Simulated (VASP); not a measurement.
# A VASP study of BN (LDA): structure first, properties next, part 7 of 7

What structure and properties does LDA give BN, and how near are they to the measured ones? The start is a cell from a database of measured crystal structures.

VASP 6.6.1; LDA; plane waves and PAW (B, N).

So far, gap on the k-mesh (eV): step 2 (relaxing cell and atoms (LDA)) 4.23; step 3 (second relaxation) 4.23; step 6 (total and projected DOS (LDA)) 4.08; step 7 (zone-centre phonons (LDA)) 4.23; step 8 (dielectric tensor and Born charges (LDA)) 4.00. The relaxed cell has a = 2.491, c = 6.466 Å (conventional setting).

The database entry behind the starting cell differs from later determinations by our own check (about 0.3 % short, minor phase), so it need not match the best structure at ambient conditions.

### 9. Independent-particle dielectric function (LDA)

LOPTICS sums transitions from filled to empty bands. The mesh is finer than in the run before. NBANDS is raised for it.

The input, INCAR:

```
SYSTEM = BN
PREC = Accurate
ENCUT = 520
EDIFF = 1E-06
NELM = 100
ISMEAR = 0
SIGMA = 0.05
LREAL = .FALSE.
ALGO = Normal
GGA = CA
NBANDS = 40
LORBIT = 11
LWAVE = .FALSE.
LCHARG = .FALSE.
KPAR = 4
LOPTICS = .TRUE.
NEDOS = 1500
CSHIFT = 0.1
```

The input, POSCAR:

```
BN
1.0
    2.4905852083      0.0000000000      0.0000000000
   -1.2452926041      2.1569100607      0.0000000000
    0.0000000000      0.0000000000      6.4663671138
B N
2 2
Direct
    0.3333333333      0.6666666667      0.2500000000
    0.6666666667      0.3333333333      0.7500000000
    0.3333333333      0.6666666667      0.7500000000
    0.6666666667      0.3333333333      0.2500000000
```

The input, KPOINTS:

```
Automatic mesh
0
Gamma
13 13 5
0 0 0
```

The projector-augmented-wave data sets are B and N (LDA family, release 64).

Launch:

```sh
$ mpirun -np 4 vasp_std
```

Output:

```text
[... set-up lines as in an earlier step ...]
 entering main loop
       N       E                     dE             d eps       ncg     rms          rms(c)
DAV:   1     0.508916866432E+02    0.50892E+02   -0.63233E+03  5056   0.371E+02
DAV:   2    -0.405566918570E+02   -0.91448E+02   -0.86242E+02  6056   0.128E+02
DAV:   3    -0.426209791673E+02   -0.20643E+01   -0.20462E+01  6200   0.160E+01
DAV:   4    -0.426253214855E+02   -0.43423E-02   -0.43422E-02  5736   0.789E-01
DAV:   5    -0.426253310229E+02   -0.95374E-05   -0.95373E-05  6112   0.342E-02    0.111E+01
DAV:   6    -0.390774849339E+02    0.35478E+01   -0.86844E-01  5672   0.724E+00    0.483E+00
DAV:   7    -0.386956195123E+02    0.38187E+00   -0.26922E-01  6152   0.226E+00    0.307E+00
DAV:   8    -0.385819648190E+02    0.11365E+00   -0.67376E-02  5960   0.130E+00    0.344E-01
DAV:   9    -0.385807863182E+02    0.11785E-02   -0.43076E-03  5688   0.300E-01    0.213E-01
DAV:  10    -0.385806688456E+02    0.11747E-03   -0.27259E-04  6008   0.718E-02    0.197E-02
DAV:  11    -0.385806667492E+02    0.20963E-05   -0.88135E-06  5904   0.144E-02    0.161E-02
DAV:  12    -0.385806683718E+02   -0.16225E-05   -0.74687E-07  5920   0.351E-03    0.157E-03
DAV:  13    -0.385806684077E+02   -0.35985E-07   -0.21673E-08  3640   0.663E-04
   1 F= -.38580668E+02 E0= -.38580668E+02  d E =-.886128E-11
 optical routines
 imaginary and real dielectric function
 recalculating local potential from charge density
 direction            1
 direction            2
 direction            3
```

Run time: 8.4 s. Hardware: 4 MPI ranks of Intel Xeon 6975P-C (Granite Rapids), shared host; peak memory 0.8 GiB.

Parts of OUTCAR (step 9):

```text
   k-points           NKPTS =     63   k-points in BZ     NKDIM =     63   number of bands    NBANDS=     40

   NELECT =      16.0000    total number of electrons

 E-fermi :   2.6977

 k-point     1 :       0.0000    0.0000    0.0000
  band No.  band energies     occupation
    ...
      4      -1.5990      2.00000
      5       1.1160      2.00000
      6       1.1160      2.00000
      7       1.1638      2.00000
      8       1.1638      2.00000
      9       7.5665      0.00000
     10      12.8621      0.00000
     11      13.9905      0.00000
     12      13.9905      0.00000
     13      14.1453      0.00000
    ...

  Total        0.0077870      0.0077870     -0.0110693      0.0000000      0.0000000      0.0000000
  in kB        0.3591577      0.3591577     -0.5105506      0.0000000      0.0000000      0.0000000
  external PRESSURE =       0.0692550 kB  Pullay stress =       0.0000000 kB

 POSITION                                       TOTAL-FORCE (eV/Angst)
 -----------------------------------------------------------------------------------
     -0.00000      1.43794      1.61659        -0.000000      0.000000      0.000000
      1.24529      0.71897      4.84978         0.000000     -0.000000      0.000000
     -0.00000      1.43794      4.84978        -0.000000      0.000000      0.000000
      1.24529      0.71897      1.61659         0.000000     -0.000000      0.000000
 -----------------------------------------------------------------------------------
    total drift:                               -0.000000      0.000000      0.000000

  FREE ENERGIE OF THE ION-ELECTRON SYSTEM (eV)
  ---------------------------------------------------
  free  energy   TOTEN  =       -38.5806684077 eV

  energy  without entropy=      -38.5806684077  energy(sigma->0) =      -38.58066841

 plasma frequency squared (from intraband transitions) (eV^2)
  --------------------------------------------------------------------------------------
       0.000       0.000       0.000
       0.000       0.000       0.000
       0.000       0.000       0.000

[... 9 parts as in an earlier step ...]

[... 7 further parts left out ...]
```

These are independent-particle spectra without excitons or local fields, and fine structure depends on the mesh and on CSHIFT.

Numbers from this step:

```yaml
bands: 40
irreducible_k_points: 63
fermi_energy: 2.698 eV
pressure: 0.006925 GPa
valence_top_at_k: 0.3077, 0.3077, 0
conduction_bottom_at_k: 0.4615, 0.07692, 0
least_direct_gap_at_k: 0.4615, 0.07692, 0
gap_on_the_k_mesh: 4.080 eV
least_direct_gap_on_the_k_mesh: 4.454 eV
```

The imaginary dielectric function has structure finer than the step of the table below, so its rows give means over 0.5 eV, whole bins alone (the curve runs from 0 to 25.0 eV). Peaks (eV: height): xx 5.63: 13.6, 6.72: 5.55, 14.10: 9.54, 17.10: 5.23; zz 5.19: 1.94, 10.11: 10.6, 13.50: 4.81.

Imaginary dielectric function against photon energy; means over each step:

```
photon energy (eV)       xx       zz
               0.5  0.00878  0.00264
               1.0   0.0185  0.00547
               1.5   0.0300  0.00871
               2.0   0.0457   0.0129
               2.5   0.0686   0.0187
               3.0    0.107   0.0282
               3.5    0.186   0.0477
               4.0    0.443    0.120
               4.5     3.19     1.04
               5.0     7.54     1.55
               5.5     10.9     1.26
               6.0     9.13    0.941
               6.5     4.17    0.699
               7.0     3.48    0.707
               7.5     1.71    0.472
               8.0     1.70    0.542
               8.5    0.988    0.603
               9.0    0.968     1.57
               9.5    0.867     4.88
              10.0    0.542     7.77
              10.5    0.751     4.57
              11.0    0.952     4.17
              11.5    0.854     3.23
              12.0    0.855     2.45
              12.5     1.16     2.23
              13.0     4.25     4.18
              13.5     6.53     4.56
              14.0     8.18     3.50
              14.5     6.95     2.42
              15.0     6.35     1.11
              15.5     3.64    0.939
              16.0     3.14    0.798
              16.5     2.86    0.675
              17.0     3.97    0.617
              17.5     2.41    0.933
              18.0     1.81     1.29
              18.5     1.92     1.08
              19.0     1.53     1.04
              19.5     1.85     1.21
              20.0     1.32     1.15
              20.5     1.27    0.898
              21.0     1.02    0.950
              21.5     1.34    0.816
              22.0    0.874    0.547
              22.5    0.691    0.496
              23.0    0.557    0.550
              23.5    0.515    0.850
              24.0    0.741    0.788
              24.5    0.598    0.617
```

The real dielectric function by photon energy:

```
photon energy (eV)       xx      zz
                 0     5.06    3.22
                 1     5.15    3.25
                 2     5.45    3.34
                 3     6.16    3.53
                 4     8.16    4.05
                 5     9.07    3.76
                 6    -3.51    3.27
                 7    -1.66    3.53
                 8    0.241    4.15
                 9     1.32    6.48
                10     2.33    6.09
                11     3.16   0.639
                12     4.05   0.663
                13     6.93    2.20
                14     4.11   -1.15
                15    -1.13  -0.821
                16    -1.14   0.124
                17    0.524   0.678
                18   -0.923   0.742
                19   -0.587   0.580
                20   -0.693   0.518
                21   -0.311   0.373
                22   -0.781   0.393
                23   -0.252   0.845
                24  -0.0753   0.665
```

Its static limit, 4.45, stands beside 4.24 from the response with local fields; local fields, the finite band count and the meshes make the difference. The mean of ε2 over directions passes 5 % of its top at 4.21 eV, against a least direct gap of 4.45 eV on this mesh; what lies under the gap is the tail of the broadening by CSHIFT. The indirect gap (4.02 eV in the band run) doesn't show, since phonons are left out.

### 10. Summary of results

| Item | Value |
| --- | --- |
| relaxed volume | 8.684 Å³/atom |
| relaxed conventional cell a, b, c | 2.491, 2.491, 6.466 Å; angles 90.0, 90.0, 120.0° |
| space group after relaxing, within 0.02 Å | P6_3/mmc (No. 194) |
| band gap | 4.02 eV, indirect (least direct gap of that run 4.45 eV) |
| gap among the points of the DOS mesh alone, an upper bound | 4.08 eV |
| highest zone-centre mode | 1379 cm⁻¹ |
| static dielectric constant from modes and Born charges, mean | 5.62 |
| electronic dielectric constant, mean | 4.24 |
| strongest peak of ε2, mean over directions | 5.63 eV |
| ε1 at zero frequency, no local fields, mean | 4.45 |

**Reading.** With LDA, BN relaxes to 8.684 Å³/atom in space group P6_3/mmc (held by the symmetry of the run) and has an indirect gap of 4.02 eV. Against the listed cell the volume lies -3.1 % (a -0.3 %, c -2.6 %). Zone-centre phonons (LDA): The strongest infrared line lies at 1379 cm⁻¹. Zone-centre phonons (LDA): The highest mode in this list at Γ, 1379.0 cm⁻¹, has its largest share on B (56 % of the kinetic energy). Dielectric tensor and Born charges (LDA): The principal values of the electronic dielectric tensor with local fields are 2.88, 4.92 and 4.92. Dielectric tensor and Born charges (LDA): Mean Born effective charge: B1 2.08, N3 -2.08 e. Semilocal functionals usually underestimate gaps. Modes at Γ alone can't show that the crystal is stable at other wave vectors, and the LO-TO splitting is not included. The bonds form layers, and without a dispersion term the spacing between them, and what depends on it, is unreliable. No search among competing phases was made, and a listed structure need not be the one stable at ambient conditions. All values are for a static lattice at zero temperature.

Comparison with the measured values:

| quantity | measured | LDA |
| --- | --- | --- |
| lattice constant a (Å) | 2.5069 | 2.491 (-0.7 %) |
| lattice constant c (Å) | 6.6706 | 6.466 (-3.1 %) |
| Raman mode, E2g low-frequency … (cm⁻¹) | 52.5 | 49 (-6.7 %) |
| Raman mode, E2g high-frequency in-plane … (cm⁻¹) | 1366 | 1379 (+0.9 %) |

Measured values from arxiv:2307.07533 (2023) and arxiv:1705.01298 (2017).

How well it matches: The lattice constant a is off by -0.7 %: good agreement. The lattice constant c is off by -3.1 %: a clear miss. The Raman mode is off by -6.7 %: fair agreement. The Raman mode is off by +0.9 %: good agreement. The grades are ours: good and fair within 0.7 and 1.5 % for the lattice constant a, 0.8 and 2 % for the lattice constant c and 3 and 7 % for the Raman mode. Zero-point motion and thermal expansion (measured at up to 300 K) are not in the computed lattice constants and Raman mode.

[Lines on the potential files, build, host, timing and source positions are cut from VASP's logs without a mark.]

[Logs are printed without paths, hosts, clocks, repeated set-up lines and the standing remarks that a program may print on its own settings, such as how far it seeks lower states.]

[Hosts, paths, dates, database ids (printed as entryN), source tags and the programs' standing remarks are cut or masked in the printed files.]

[A measured line is paired with the nearest computed mode of its activity, which favours agreement.]

[In band tables of VASP the shares of atoms and orbitals are scaled to a sum of 1 inside the atoms' spheres.]
